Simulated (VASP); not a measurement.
# SiC: NMR shieldings

Wanted: the shieldings and field gradients at the nuclei of SiC. The cell has space group P6_3mc, a computed entry that need not be the common form of this compound. The start is a computed cell from the Materials Project.

Calculated with VASP 6.6.1; LDA; plane waves and PAW (Si, C), in the first sound run; inputs show where later runs differ.

This is a report of a sequence of runs, with most program output left out.

## Step 1: The structure

It takes space group P6_3mc (No. 186, hexagonal). The conventional cell has a = 3.076 Å, b = 3.076 Å, c = 10.071 Å, α = 90.00°, β = 90.00°, γ = 120.00°. Nearest to Si lie 4 C at 1.88 to 1.89 Å. Nearest to C lie 4 Si at 1.88 to 1.89 Å. Nearest to C lie 4 Si at 1.88 to 1.89 Å. Farther neighbours are not listed.

Coordinates:

```cif
data_structure
_symmetry_space_group_name_H-M 'P 1'
_symmetry_Int_Tables_number 1
_cell_length_a 3.0757
_cell_length_b 3.0757
_cell_length_c 10.0706
_cell_angle_alpha 90.000
_cell_angle_beta 90.000
_cell_angle_gamma 120.000
_cell_volume 82.50
loop_
_atom_site_label
_atom_site_type_symbol
_atom_site_fract_x
_atom_site_fract_y
_atom_site_fract_z
_atom_site_occupancy
Si1 Si 0.00000 0.00000 0.18789 1
Si2 Si 0.00000 0.00000 0.68789 1
Si3 Si 0.33333 0.66667 0.43784 1
Si4 Si 0.66667 0.33333 0.93784 1
C5 C 0.00000 0.00000 0.00046 1
C6 C 0.00000 0.00000 0.50046 1
C7 C 0.33333 0.66667 0.24980 1
C8 C 0.66667 0.33333 0.74980 1
```

## Step 2: Relaxation

The atoms are relaxed first inside the given cell, which is kept (ISIF = 2), since local probes depend on the positions.

Input file INCAR:

```
SYSTEM = SiC
PREC = Accurate
ENCUT = 520
EDIFF = 1E-06
NELM = 100
ISMEAR = 0
SIGMA = 0.05
LREAL = .FALSE.
ALGO = Normal
GGA = CA
NBANDS = 24
LWAVE = .FALSE.
LCHARG = .FALSE.
KPAR = 4
IBRION = 2
NSW = 60
ISIF = 2
EDIFFG = -0.01
```

Input file POSCAR:

```
SiC
1.0
    3.0756941497      0.0000000000      0.0000000000
   -1.5378470748      2.6636292679      0.0000000000
    0.0000000000      0.0000000000     10.0706464800
Si C
4 4
Direct
    0.0000000000      0.0000000000      0.1878943800
    0.0000000000      0.0000000000      0.6878943800
    0.3333333333      0.6666666667      0.4378419800
    0.6666666667      0.3333333333      0.9378419800
    0.0000000000      0.0000000000      0.0004600500
    0.0000000000      0.0000000000      0.5004600500
    0.3333333333      0.6666666667      0.2498025900
    0.6666666667      0.3333333333      0.7498025900
```

Input file KPOINTS:

```
Automatic mesh
0
Gamma
8 8 2
0 0 0
```

PAW data sets: Si and C (PBE family, release 64).

Started as:

```console
$ mpirun -np 4 vasp_std
```

The job ended after 19 s (4 MPI ranks of Intel Xeon Platinum 8259CL at 2.50GHz (Skylake/Cascade Lake), shared host; peak memory 0.72 GiB; 72 s of CPU time).

The PAW data sets were made with PBE, though LDA sets exist; this is a small mismatch. The run keeps the 12 symmetry operations of its start, so it cannot find a distortion of lower symmetry.

Hardly anything moved in the relaxation; the energy changed by under 0.2 meV an atom.

Numbers from this step:

```
free energy (TOTEN) : -66.3528 eV
Fermi energy        : 8.280 eV
pressure            : -2.135 GPa
```

At LDA, with these data sets, the largest force is down to 0.0061 eV/Å.

## Step 3: Ground state

A ground-state run shows first whether the cell has a gap, which the response steps need; its size sets how fine their mesh has to be.

Input file INCAR:

```
SYSTEM = SiC
PREC = Accurate
ENCUT = 520
EDIFF = 1E-07
NELM = 100
ISMEAR = 0
SIGMA = 0.01
LREAL = .FALSE.
ALGO = Normal
GGA = CA
NBANDS = 24
LORBIT = 11
LWAVE = .FALSE.
LCHARG = .FALSE.
KPAR = 4
```

POSCAR is that of step 2.

Input file KPOINTS:

```
Automatic mesh
0
Gamma
8 8 3
0 0 0
```

Started as:

```console
$ mpirun -np 4 vasp_std
```

Run time: 20 s. Hardware: 4 MPI ranks; peak memory 0.71 GiB; 77 s of CPU time.

The gap is read on the k-mesh alone, so it is an upper bound where the band edges lie off the mesh.

Numbers from this step:

```
free energy (TOTEN)            : -66.3534 eV
Fermi energy                   : 8.128 eV
gap on the k-mesh              : 2.170 eV
least direct gap on the k-mesh : 3.304 eV
```

The cell has a gap of 2.17 eV on this mesh and a pressure of -2.1 GPa, which holds the misfit of the given cell and coordinates with this functional, and any error of cutoff, mesh and data sets.

## Step 4: Shielding tensors

This step: chemical shifts by linear response (GIPAW), LDA; plane waves and PAW (Si, C) (VASP 6.6.1).

LCHIMAG computes the induced currents by linear response. It needs tightly converged orbitals and a cutoff well above the default; LEFG adds the field gradients at no cost.

Input file INCAR:

```
SYSTEM = SiC
PREC = Accurate
ENCUT = 560
EDIFF = 1E-09
NELM = 100
ISMEAR = 0
SIGMA = 0.01
LREAL = .FALSE.
ALGO = Normal
GGA = CA
NBANDS = 24
LWAVE = .FALSE.
LCHARG = .FALSE.
KPAR = 4
LCHIMAG = .TRUE.
LEFG = .TRUE.
DQ = 0.001
ICHIBARE = 1
LNMR_SYM_RED = .TRUE.
```

POSCAR is that of step 3.

KPOINTS is that of step 3.

PAW data sets: Si and C (LDA family, release 64).

Started as:

```console
$ mpirun -np 4 vasp_std
```

The job ended after 11 min (4 MPI ranks; peak memory 2.1 GiB; 44 min of CPU time).

Numbers from this step:

```
free energy (TOTEN)            : -66.5680 eV
Fermi energy                   : 8.276 eV
pressure                       : -3.484 GPa
gap on the k-mesh              : 2.167 eV
least direct gap on the k-mesh : 3.291 eV
```

Valence and core; the G = 0 term is that of a spherical sample. NMR shielding, by row:

| atom | isotropic shielding (ppm) | span (ppm) | skew | isotropic shielding without the G = 0 term (ppm) |
| --- | --- | --- | --- | --- |
| Si1 | 348.2 | 16.2 | 0.9997 | 335.5 |
| Si2 | 348.2 | 16.2 | 0.9997 | 335.5 |
| Si3 | 345.9 | 5.06 | -0.9986 | 333.2 |
| Si4 | 345.9 | 5.06 | -0.9986 | 333.2 |
| C5 | 157.7 | 3.788 | -0.9985 | 144.9 |
| C6 | 157.7 | 3.788 | -0.9985 | 144.9 |
| C7 | 148.3 | 21.89 | 0.9997 | 135.5 |
| C8 | 148.3 | 21.89 | 0.9997 | 135.5 |

Electric field gradients, by row:

| atom | Vxx (V/Å²) | Vyy (V/Å²) | Vzz (V/Å²) | asymmetry |
| --- | --- | --- | --- | --- |
| Si1 | -1.774 | -1.774 | 3.548 | 0 |
| Si2 | -1.774 | -1.774 | 3.548 | 0 |
| Si3 | -0.154 | -0.153 | 0.307 | 0.001 |
| Si4 | -0.154 | -0.153 | 0.307 | 0.001 |
| C5 | -0.27 | -0.27 | 0.54 | 0.001 |
| C6 | -0.27 | -0.27 | 0.54 | 0.001 |
| C7 | -1.107 | -1.107 | 2.214 | 0 |
| C8 | -1.107 | -1.107 | 2.214 | 0 |

## Step 5: Cell stretched

A changed volume shows how shieldings follow the bond lengths.

INCAR is that of step 4.

Changes to POSCAR since step 4:

```diff
@@ -2,5 +2,5 @@
 1.0
-    3.0756941497      0.0000000000      0.0000000000
-   -1.5378470748      2.6636292679      0.0000000000
-    0.0000000000      0.0000000000     10.0706464800
+    3.1161684510      0.0000000000      0.0000000000
+   -1.5580842255      2.6986810411      0.0000000000
+    0.0000000000      0.0000000000     10.2031701838
 Si C
```

KPOINTS is that of step 4.

Started as:

```console
$ mpirun -np 4 vasp_std
```

It took 10 min on 4 MPI ranks; peak memory 2.2 GiB; 41 min of CPU time.

Numbers from this step:

```
free energy (TOTEN)            : -66.4156 eV
Fermi energy                   : 7.791 eV
pressure                       : -11.32 GPa
gap on the k-mesh              : 2.156 eV
least direct gap on the k-mesh : 3.269 eV
```

Valence and core; the G = 0 term is that of a spherical sample. NMR shielding, by row:

| atom | isotropic shielding (ppm) | span (ppm) | skew | isotropic shielding without the G = 0 term (ppm) |
| --- | --- | --- | --- | --- |
| Si1 | 343.1 | 15.38 | 0.991 | 330.5 |
| Si2 | 343.1 | 15.38 | 0.991 | 330.5 |
| Si3 | 340.2 | 5.616 | -0.9758 | 327.6 |
| Si4 | 340.2 | 5.616 | -0.9758 | 327.6 |
| C5 | 151.3 | 4.984 | -0.9721 | 138.7 |
| C6 | 151.3 | 4.984 | -0.9721 | 138.7 |
| C7 | 142.1 | 21.46 | 0.9936 | 129.5 |
| C8 | 142.1 | 21.46 | 0.9936 | 129.5 |

Electric field gradients, by row:

| atom | Vxx (V/Å²) | Vyy (V/Å²) | Vzz (V/Å²) | asymmetry |
| --- | --- | --- | --- | --- |
| Si1 | -1.732 | -1.732 | 3.464 | 0 |
| Si2 | -1.732 | -1.732 | 3.464 | 0 |
| Si3 | -0.134 | -0.134 | 0.267 | 0.001 |
| Si4 | -0.134 | -0.134 | 0.267 | 0.001 |
| C5 | -0.267 | -0.266 | 0.532 | 0.002 |
| C6 | -0.267 | -0.266 | 0.532 | 0.002 |
| C7 | -1.039 | -1.038 | 2.077 | 0 |
| C8 | -1.039 | -1.038 | 2.077 | 0 |

Against the first run the largest change is -6.3 ppm, on C5.

## Step 6: Outcome

| Item | Value |
| --- | --- |
| Si, isotropic shielding | 345.9, 348.2 ppm |
| C, isotropic shielding | 148.3, 157.7 ppm |

In words: At LDA the isotropic shieldings are Si 345.9, 348.2 ppm; C 148.3, 157.7 ppm. The widest tensor is that of C7, with a span (largest less smallest principal value) of 21.9 ppm. The largest field gradient is Vzz = 3.55 V/Å² at Si1. Shifts were not obtained, since a shift is the shielding of a reference compound, computed alike, less these values; differences between sites of one element need no reference, and the more shielded site has the lower shift. The G = 0 term is the part set by the sample's shape, taken here for a sphere. No finer mesh was run. The cell has space group P6_3mc, a computed entry that need not be the common form of this compound. The given cell is kept, although it stands at -3.5 GPa at LDA and ENCUT = 560 eV, which holds the mismatch of the given cell with this functional and any basis-set error; the relaxation of the atoms, at LDA and ENCUT = 520 eV, gave -2.1 GPa. Not tabulated here, as repeats of values shown or as unfit to read for their mesh, reference level or band range: gaps (relaxation).

[Lines on the potential files, build, host, timing and source positions are cut from VASP's logs without a mark.]

[Logs are printed without paths, hosts, clocks, repeated set-up lines and the standing remarks that a program may print on its own settings, such as how far it seeks lower states.]

[Hosts, paths, dates, database ids (printed as entryN), source tags and the programs' standing remarks are cut or masked in the printed files.]
